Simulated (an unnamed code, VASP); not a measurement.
# LiBr: VASP beside the unnamed code

Aim: how closely do two programs agree when they are given the same cell, functional and k mesh? The cell is taken from a series of runs on this material, whose earlier steps may have relaxed, scaled, displaced or heated it; both programs get it as it stands.

Program: the unnamed code. Level of theory: plane waves, with VASP 6.6.1 beside it; LDA. Results are calculated unless marked as measured.

## 1. The starting structure

Symmetry: P6_3mc, No. 186, hexagonal system. The conventional cell has a = 4.043 Å, b = 4.043 Å, c = 6.493 Å, α = 90.00°, β = 90.00°, γ = 120.00°. Nearest to Li lie 4 Br at 2.46 to 2.47 Å. Nearest to Br lie 4 Li at 2.46 to 2.47 Å. Farther neighbours and most contacts between anions are not listed.

## 2. VASP: relaxation of cell and atoms, LDA

The relaxed volume is the usual yardstick between codes: in a stiff, nearly cubic crystal its relative difference is about their pressure difference at one cell divided by the bulk modulus.

Lines of VASP's logs that name or quote its potential files are left out.

File INCAR:

```
PREC = Accurate
ENCUT = 600
EDIFF = 1E-7
ISMEAR = 0
SIGMA = 0.01
LREAL = False
LASPH = True
NELM = 80
ALGO = Normal
ISIF = 3
LWAVE = False
LCHARG = False
IBRION = 2
NSW = 80
EDIFFG = -0.001
```

File POSCAR:

```
LiBr
1.0
    4.0425753432     -0.0000002819      0.0000000000
   -2.0212874275      3.5009730849      0.0000000000
    0.0000000000      0.0000000000      6.4929671756
Li Br
2 2
Direct
    0.6666666667      0.3333333333      0.8774457749
    0.3333333333      0.6666666667      0.3774457749
    0.6666666667      0.3333333333      0.4975522251
    0.3333333333      0.6666666667      0.9975522251
```

File KPOINTS:

```
Automatic mesh
0
Gamma
  6 6 4
```

Potentials, in the order of the species: Li_sv and Br (LDA family, release 64).

Started as:

```bash
> mpirun -np 1 vasp_std > vasp.out
```

Numbers of over 12 decimals in the logs are rounded to 6 here.

Output:

```text
[banner, memory and clock lines left out]
POSCAR found type information on POSCAR LiBr
 POSCAR found :  2 types and       4 ions
 LDA part: xc-table for (Slater(with rela. corr.)+CA(PZ))
 , standard interpolation
 POSCAR, INCAR and KPOINTS ok, starting setup
 FFT: planning ... GRIDC
 FFT: planning ... GRID_SOFT
 FFT: planning ... GRID
 WAVECAR not read
 entering main loop
N       E                     dE             d eps       ncg     rms          rms(c)
DAV:   1     0.133657204822E+03    0.13366E+03   -0.96963E+03   588   0.148E+03
DAV:   2     0.133392338969E+01   -0.13232E+03   -0.12880E+03   730   0.276E+02
DAV:   3    -0.142547486295E+02   -0.15589E+02   -0.15556E+02  1068   0.816E+01
DAV:   4    -0.147609488510E+02   -0.50620E+00   -0.50520E+00   848   0.175E+01
DAV:   5    -0.148041425201E+02   -0.43194E-01   -0.43193E-01   902   0.372E+00    0.255E+00
DAV:   6    -0.146564326866E+02    0.14771E+00   -0.21143E-01   744   0.240E+00    0.162E+00
DAV:   7    -0.146258218939E+02    0.30611E-01   -0.11680E-01   860   0.166E+00    0.585E-01
DAV:   8    -0.146256537211E+02    0.16817E-03   -0.85563E-03   768   0.638E-01    0.878E-02
DAV:   9    -0.146258016349E+02   -0.14791E-03   -0.38075E-04   888   0.124E-01    0.445E-02
DAV:  10    -0.146258890674E+02   -0.87432E-04   -0.54216E-05   708   0.513E-02    0.492E-03
DAV:  11    -0.146258908920E+02   -0.18247E-05   -0.11264E-05   968   0.194E-02    0.498E-03
DAV:  12    -0.146258910429E+02   -0.15085E-06   -0.70543E-07   750   0.542E-03    0.665E-04
DAV:  13    -0.146258910559E+02   -0.13035E-07   -0.66399E-08   612   0.219E-03
   1 F= -.14625891E+02 E0= -.14625891E+02  d E =-.146259E+02
[... from here on, the cycles between the ionic steps are left out ...]
   2 F= -.14625901E+02 E0= -.14625901E+02  d E =-.100119E-04
   3 F= -.14625905E+02 E0= -.14625905E+02  d E =-.140357E-04
   4 F= -.14625905E+02 E0= -.14625905E+02  d E =-.140503E-04
   5 F= -.14625905E+02 E0= -.14625905E+02  d E =-.139880E-04
   6 F= -.14625907E+02 E0= -.14625907E+02  d E =-.169190E-05
   7 F= -.14625911E+02 E0= -.14625911E+02  d E =-.610478E-05
   8 F= -.14625917E+02 E0= -.14625917E+02  d E =-.118541E-04
   9 F= -.14625916E+02 E0= -.14625916E+02  d E =-.112472E-04
  10 F= -.14625919E+02 E0= -.14625919E+02  d E =-.135540E-04
  11 F= -.14625918E+02 E0= -.14625918E+02  d E =0.387343E-06
       N       E                     dE             d eps       ncg     rms          rms(c)
DAV:   1    -0.146259191991E+02   -0.98021E-06   -0.58926E-04   600   0.209E-01    0.762E-03
DAV:   2    -0.146259194843E+02   -0.28527E-06   -0.12335E-05   792   0.291E-02    0.357E-03
DAV:   3    -0.146259191797E+02    0.30464E-06   -0.56403E-07   902   0.542E-03    0.200E-03
DAV:   4    -0.146259190862E+02    0.93482E-07   -0.19736E-07   426   0.316E-03
  12 F= -.14625919E+02 E0= -.14625919E+02  d E =-.488306E-06
[... lines that VASP prints between these steps are left out, but for these:]
 ZBRENT: extrapolating
 ZBRENT: increasing intervall
 ZBRENT: can't locate minimum, use default step
 ZBRENT: increasing intervall
 ZBRENT: increasing intervall
 ZBRENT: bracketing found
 ZBRENT: interpolating
 reached required accuracy - stopping structural energy minimisation
```

OUTCAR, selected parts (step 2):

```text
 ion  position               nearest neighbor table
   1  0.667  0.333  0.877-   4 2.46   4 2.46   4 2.46   3 2.47
   2  0.333  0.667  0.377-   3 2.46   3 2.46   3 2.46   4 2.47
   3  0.667  0.333  0.498-   2 2.46   2 2.46   2 2.46   1 2.47
   4  0.333  0.667  0.998-   1 2.46   1 2.46   1 2.46   2 2.47

----------------------------------------------------------------------------------------

  volume of cell :      91.8946

  direct lattice vectors                    reciprocal lattice vectors
     4.042575343 -0.000000282  0.000000000     0.247367076  0.142817425  0.000000000
    -2.021287427  3.500973085  0.000000000     0.000000020  0.285634884  0.000000000
     0.000000000  0.000000000  6.492967176     0.000000000  0.000000000  0.154012792

 Following reciprocal coordinates:
            Coordinates               Weight
  0.000000  0.000000  0.000000      1.000000
  0.166667 -0.000000  0.000000      6.000000
  0.333333  0.000000  0.000000      6.000000
  0.500000 -0.000000  0.000000      3.000000
  0.166667  0.166667  0.000000      6.000000
  0.333333  0.166667  0.000000     12.000000
  0.333333  0.333333  0.000000      2.000000
  0.000000  0.000000  0.250000      2.000000
  0.166667 -0.000000  0.250000     12.000000
  0.333333  0.000000  0.250000     12.000000
  0.500000 -0.000000  0.250000      6.000000
  0.166667  0.166667  0.250000     12.000000
  0.333333  0.166667  0.250000     24.000000
  0.333333  0.333333  0.250000      4.000000
  0.000000  0.000000  0.500000      1.000000
  0.166667 -0.000000  0.500000      6.000000
  0.333333  0.000000  0.500000      6.000000
  0.500000 -0.000000  0.500000      3.000000
  0.166667  0.166667  0.500000      6.000000
  0.333333  0.166667  0.500000     12.000000
[...]
5      -2.9959      2.00000
      6      -1.2459      2.00000
      7      -1.1928      2.00000
      8      -1.1928      2.00000
      9      -0.8945      2.00000
     10      -0.8945      2.00000
     11       4.5903      0.00000
     12       5.9566      0.00000
     13       7.6991      0.00000
     14       7.6991      0.00000

 k-point     9 :       0.1667   -0.0000    0.2500
  band No.  band energies     occupation
      1     -43.3207      2.00000
      2     -43.3199      2.00000
      3     -13.7790      2.00000
      4     -13.5662      2.00000
      5      -2.8886      2.00000
      6      -1.7256      2.00000
      7      -1.5747      2.00000
      8      -1.3744      2.00000
      9      -1.0354      2.00000
     10      -0.9962      2.00000
     11       5.0582      0.00000
     12       6.4247      0.00000
     13       7.6654      0.00000
     14       7.8070      0.00000

 k-point    10 :       0.3333    0.0000    0.2500
  band No.  band energies     occupation
      1     -43.3202      2.00000
      2     -43.3197      2.00000
      3     -13.6465      2.00000
      4     -13.5065      2.00000
      5      -2.8814      2.00000
      6      -2.4736      2.00000
      7      -2.0651      2.00000
      8      -1.6807      2.00000
      9      -1.2137      2.00000
     10      -1.2056      2.00000
     11       5.3691      0.00000
     12       6.0870      0.00000
     13       7.6477      0.00000
     14       8.0728      0.00000

 k-point    11 :       0.5000   -0.0000    0.2500
  band No.  band energies     occupation
      1     -43.3199      2.00000
      2     -43.3197      2.00000
      3     -13.5641      2.00000
      4     -13.4891      2.00000
      5      -3.1368      2.00000
      6      -2.7478      2.00000
      7      -1.9426      2.00000
      8      -1.8156      2.00000
      9      -1.3938      2.00000
     10      -1.3075      2.00000
     11       5.3000      0.00000
     12       5.7454      0.00000
     13       7.8646      0.00000
     14       7.9563      0.00000

------------------------ aborting loop because EDIFF is reached ----------------------------------------

  FORCE on cell =-STRESS in cart. coord.  units (eV):
  Direction    XX          YY          ZZ          XY          YZ          ZX
  --------------------------------------------------------------------------------------
  augment    15.86695    15.86690    15.85719    -0.00004    -0.00000     0.00000
  -------------------------------------------------------------------------------------
  Total        0.0000434      0.0000434     -0.0004149     -0.0000000      0.0000000      0.0000000
  in kB        0.0007571      0.0007571     -0.0072427     -0.0000000      0.0000000      0.0000000
  external PRESSURE =      -0.0019095 kB  Pullay stress =       0.0000000 kB

 VOLUME and BASIS-vectors are now :
 -----------------------------------------------------------------------------
  energy-cutoff  :      600.00
  volume of cell :       91.78
      direct lattice vectors                 reciprocal lattice vectors
     4.044454890 -0.000000282 -0.000000000     0.247252119  0.142751054 -0.000000000
    -2.022227201  3.502600820  0.000000000     0.000000020  0.285502143 -0.000000000
     0.000000000 -0.000000000  6.478762307    -0.000000000 -0.000000000  0.154350469

 POSITION                                       TOTAL-FORCE (eV/Angst)
 -----------------------------------------------------------------------------------
      2.02223      1.16753      5.68703        -0.000000      0.000000     -0.000117
      0.00000      2.33507      2.44765        -0.000000      0.000000     -0.000117
      2.02223      1.16753      3.22125         0.000000     -0.000000      0.000117
      0.00000      2.33507      6.46063         0.000000     -0.000000      0.000117
 -----------------------------------------------------------------------------------
    total drift:                                0.000000      0.000000     -0.000665

  FREE ENERGIE OF THE ION-ELECTRON SYSTEM (eV)
  ---------------------------------------------------
  free  energy   TOTEN  =       -14.6259190862 eV

  energy  without entropy=      -14.6259190862  energy(sigma->0) =      -14.62591909

 reached required accuracy - stopping structural energy minimisation

[... 10 further parts left out ...]
```

## 3. The unnamed code: relaxation of cell and atoms, LDA

The unnamed code runs on its default PAW (the set named soft_2) files.

The same cell, functional (in two slightly different forms) and mesh now go to the unnamed code, which takes its cutoff from its data sets.

File input.yaml:

```yaml
crystal:
  lattice:
    - [4.0425753432, -2.819e-07, 0.0]
    - [-2.0212874275, 3.5009730849, 0.0]
    - [0.0, 0.0, 6.4929671756]
  atoms:
    - { symbol: Li, position: [0.6666666667, 0.3333333333, 0.8774457749] }
    - { symbol: Li, position: [0.3333333333, 0.6666666667, 0.3774457749] }
    - { symbol: Br, position: [0.6666666667, 0.3333333333, 0.4975522251] }
    - { symbol: Br, position: [0.3333333333, 0.6666666667, 0.9975522251] }
kpoints:
  mp_grid: { grid: [6, 6, 4] }
hamiltonian:
  xc: lda
scf:
  occupations: { method: fixed }
output:
  forces: true
  stress: true
  eigenvalues: true
relax:
  adjacent_minimum: "off"
  f_tol: 0.001
  max_steps: 60
  cell: { stress_tol: 0.01 }
```

Started as:

```bash
> dft run input.yaml --threads 2 --pin off --max-ram 5120MiB --backend cpu --events-out ev --progress --plain --runs-dir out
```

Output:

```text
Engine: dft, aarch64-unknown-linux-gnu
Pseudopotentials: kind: paw
Pseudopotential: Li, paw, valence charge 3, recommended cutoff 420 eV (normal), Li.paw
Pseudopotential: Br, paw, valence charge 7, recommended cutoff 420 eV (normal), Br.paw
Functional definition: SPW92
  exchange = slater_x
  correlation = pw_c
Crystal: 4 atoms, lattice volume = 91.895 Å³
Basis set: ecut = 420 eV, 1785 PW (Γ)
Bands: 14, of which v1, the nominal top of the filled ones, is band 10 counted from 1 (9 counted from 0)
Symmetry: 12 space group operations
Space group: P63mc (ITA 186), of the structure as read, at distance tolerance 4.5e-5 Å
k-points: 21 of 144 (time reversal used)
Non-local potential: Li, projectors of the file, l = 0: 3, l = 1: 2, l = 2: 1
Non-local potential: Br, projectors of the file, l = 0: 2, l = 1: 2, l = 2: 2
PAW form: soft (Blöchl's): semilocal exchange-correlation on the pseudo side does not see the compensation charge
PAW frozen core: Br, regenerated for the run's functional, and the local potential with it (the file was generated under x = pbe(κ = 0.804, μ = 0.219515), c = pbe(β = 0.066725))
PAW one-centre angular grid: Li, 110 points (default); XC on 64 Gauss nodes
PAW one-centre angular grid: Br, 110 points (default); XC on 64 Gauss nodes
Initial density: superposition of atomic densities (neutral atoms: chi_scale 0, normalization atom), corrected by the library's trained network
Initial wavefunctions: pseudopotential atomic-orbital guess
Functional: x = slater, c = lda
SCF iter   1: F=—  HF=-5797.244590 eV  |F-HF|=—  |Δ(HF+E_count)|=         —  Δρ=4.67e-3  dr2=8.90e-3  ethr=1.77e-3  ⟨swp⟩=6.1  Hψ=1415  notcnv=0  defer=39
preconditioner: auto → Resta (q_TF=auto, 2.116 Å⁻¹)  ε∞=2.8  [insulator: Δε(μ)=4.823 eV  Ē_g=11.665 eV  n_scr=22 (ndim 8)  ℏωp=15.5 eV  f_vac=0.026  ε∞_Penn≈2.8]
SCF iter   2: F=—  HF=-5797.235945 eV  |F-HF|=—  |Δ(HF+E_count)|=   8.64e-3  Δρ=2.32e-3  dr2=2.82e-3  ethr=4.45e-5  ⟨swp⟩=2.0  Hψ=714  notcnv=0  defer=41
SCF iter   3: F=—  HF=-5797.234143 eV  |F-HF|=—  |Δ(HF+E_count)|=   1.80e-3  Δρ=3.75e-4  dr2=1.12e-4  ethr=1.41e-5  ⟨swp⟩=2.0  Hψ=535  notcnv=0  defer=41
SCF iter   4: F=—  HF=-5797.234156 eV  |F-HF|=—  |Δ(HF+E_count)|=   1.29e-5  Δρ=5.99e-5  dr2=6.60e-6  ethr=5.62e-7  ⟨swp⟩=1.0  Hψ=294  notcnv=0  defer=33
SCF iter   5: F=—  HF=-5797.234157 eV  |F-HF|=—  |Δ(HF+E_count)|=   5.36e-7  Δρ=1.59e-5  dr2=2.13e-7  ethr=3.30e-8  ⟨swp⟩=2.1  Hψ=424  notcnv=0  defer=7
SCF iter   6: F=-5797.234157 eV  HF=-5797.234157 eV  |F-HF|=5.23e-9  |Δ(HF+E_count)|=   2.49e-7  Δρ=2.31e-6  dr2=7.60e-9  ethr=5.00e-10  ⟨swp⟩=7.5  Hψ=1604  notcnv=0
SCF 1 converged in 6 iterations: F = -5797.234157 eV  dr2 = 7.60e-9
  greatest PAW one-centre occupation: 1.000 electrons in one spin orbital (limit 2), on the Li atom at site 1 (counted from 0), in its partial waves of l = 0
relax step   1: F+E_penalty+E_count = -5797.23415708 eV  Δ(F+E_penalty+E_count) = +0.000e0 eV  max|allowed force component| = 9.704e-4 eV/Å  Δτ_max = 0.0000 Å  P = +0.001 GPa  Ω = 91.895 Å³  (6 SCF iters, dr2 threshold 1.00e-7 eV, accepted)
[...]
relax step   2: F+E_penalty+E_count = -5797.23416390 eV  Δ(F+E_penalty+E_count) = -6.821e-6 eV  max|allowed force component| = 8.505e-4 eV/Å  Δτ_max = 0.0005 Å  P = +0.001 GPa  Ω = 91.897 Å³  energy of the carried Pulay correction = -2.792e-7 eV  (3 SCF iters, dr2 threshold 6.55e-10 eV, accepted)
[...]
relax step   3: F+E_penalty+E_count = -5797.23417268 eV  Δ(F+E_penalty+E_count) = -8.787e-6 eV  max|allowed force component| = 1.741e-4 eV/Å  Δτ_max = 0.0016 Å  P = -0.000 GPa  Ω = 91.900 Å³  energy of the carried Pulay correction = -7.592e-7 eV  (4 SCF iters, dr2 threshold 3.40e-10 eV, accepted)
[...]
relax step   4: F+E_penalty+E_count = -5797.23417568 eV  Δ(F+E_penalty+E_count) = -2.996e-6 eV  max|allowed force component| = 1.768e-4 eV/Å  Δτ_max = 0.0000 Å  P = -0.000 GPa  Ω = 91.900 Å³  stress off target by 7.59e-4 GPa  SCF on the basis re-selected at this cell (its energy is not comparable with the rows above)  (4 SCF iters)
basis re-selected at this cell: Δ(F+E_penalty+E_count) = -2.996e-6 eV, ΔP = -0.000 GPa vs the last step (what re-selecting the basis moved, of the pressure what is left beyond the Pulay correction that the steps carried, after the strain that the cell walked since its last selection, with what the two solves' SCF thresholds leave and, on support functions, any second-order correction that the steps lacked; it is no m [...]
SCF converged after 4 iterations
Free energy (F): -5797.234176 eV
Harris-Foulkes:  -5797.234176 eV  (|F-HF|=1.82e-12)
Internal energy: -5797.234176 eV  (E = F + TS)
E sigma→0 (E₀):  -5797.234176 eV
Fermi energy:    0.613536 eV
--- Per-component energies (eV) ---
  E_band       = -223.502555
  E_kinetic    = 314.144437
  E_local      = -727.427373  (includes V_loc(G=0)·N_el)
  E_nonlocal   = 78.080181
  E_hartree    = 199.313167
  E_xc         = -545.597643
  E_vxc        = -239.747200  (∫ρ·V_xc dr)
  E_paw        = -4358.359956  (= ΣΔE_a)
  E_vpaw       = -47.178978  (= ΣTr[D̂ρ^β])
  E_aug_tail   = 0.000036  (compensation charges beyond the density's cutoff)
  E_ewald      = -757.800048
  E_core_change = 0.413023  (= ΣΔE_core)
  E_smearing   = -0.000000  (= −TS)
  E_closure    = 0.000000  (closes the sum)
  Σ components = -5797.234176   (vs F -5797.234176, Δ=0.00e0)
--- Forces (eV/Å), atoms counted from 1 ---
  atom   1  Li    -0.00000000    -0.00000000     0.00017673
  atom   2  Li     0.00000000     0.00000000     0.00017673
  atom   3  Br     0.00000000     0.00000000    -0.00017685
  atom   4  Br     0.00000000    -0.00000000    -0.00017685
  max |Σ_I F_I| component: 2.38e-7 eV/Å
--- Stress (GPa, compression-positive) ---
       -0.000759      -0.000000       0.000000
       -0.000000      -0.000759      -0.000000
        0.000000      -0.000000       0.000541
  P = ⅓ Tr σ = -0.0003 GPa (-0.003 kbar)
--- Band table (eV; the first three rows and the last of 21) ---
  k-point 0: bands = [... 6 lower, 0.1085, 0.5284, 0.5284, 0.6135, 5.4286, 7.4263, 9.0425, 9.0425]
  k-point 1: bands = [... 6 lower, 0.1669, 0.1669, 0.4637, 0.4637, 5.9306, 7.3056, 9.0716, 9.0716]
  k-point 2: bands = [... 6 lower, 0.3121, 0.3121, 0.3121, 0.3121, 6.8080, 6.8080, 9.3063, 9.3063]
  k-point 20: bands = [... 6 lower, -1.1666, -1.1666, 0.0783, 0.0783, 7.9256, 7.9256, 8.4069, 8.4069]
--- Relaxed structure (3 steps of the walk, 3 accepted, 1 SCFs on fresh bases) ---
  F+E_penalty+E_count = -5797.23417568 eV   max|allowed force component| = 1.768e-4 eV/Å   (the final SCF, on the basis selected at the relaxed cell)
  cell:  # Å, volume = 91.8996 Å³
    - [4.045909, -2.8211364169924153e-7, 0]
    - [-2.022954, 3.503860, 0]
    - [0, 0, 6.482625]
  atoms:
    - { symbol: Li, position: [0.666667, 0.333333, 0.877764] }
    - { symbol: Li, position: [0.333333, 0.666667, 0.377764] }
    - { symbol: Br, position: [0.666667, 0.333333, 0.497234] }
    - { symbol: Br, position: [0.333333, 0.666667, 0.997234] }
```

Wall time 5.2 s (2 threads of Arm Neoverse V2, shared host); peak memory 0.34 GiB.

## 4. Differences

Known differences besides the potentials themselves: the two LDA forms differ slightly; fixed occupations in the unnamed code, narrow Gaussian smearing in VASP; the cutoff is 420 eV in the unnamed code and 600 eV in VASP; VASP's log shows a relativistic correction to its local exchange, the unnamed code's none; the unnamed code adds a Pulay correction to the stress that steers its cell, VASP none. Total energies have different zeros and are not compared.

Both answers:

```tsv
quantity	unnamed code	VASP	difference
volume (Å³)	91.90	91.78	+0.13 %
edge a after relaxation, in the typed setting (Å)	4.046	4.045	+0.03 %
edge c after relaxation, in the typed setting (Å)	6.483	6.479	+0.06 %
```

## 5. Summary of results

| Property | Result |
| --- | --- |
| difference in volume (relaxation of cell and atoms, LDA) | 0.13 % |

The difference in volume is 0.13 % (relaxation of cell and atoms, LDA), within the 1.2 % picked in this series as the mark of a large difference, as far as the stopping tolerances let one tell. How closely two codes agree says nothing of how well the functional describes the real material.

[Lines on the potential files, build, host, timing and source positions are cut from VASP's logs without a mark.]

[Logs are printed without paths, hosts, clocks, repeated set-up lines and the standing remarks that a program may print on its own settings, such as how far it seeks lower states.]

[Hosts, paths, dates, database ids (printed as entryN), source tags and the programs' standing remarks are cut or masked in the printed files.]

[VASP runs that did not converge can be left out without a line of their own.]
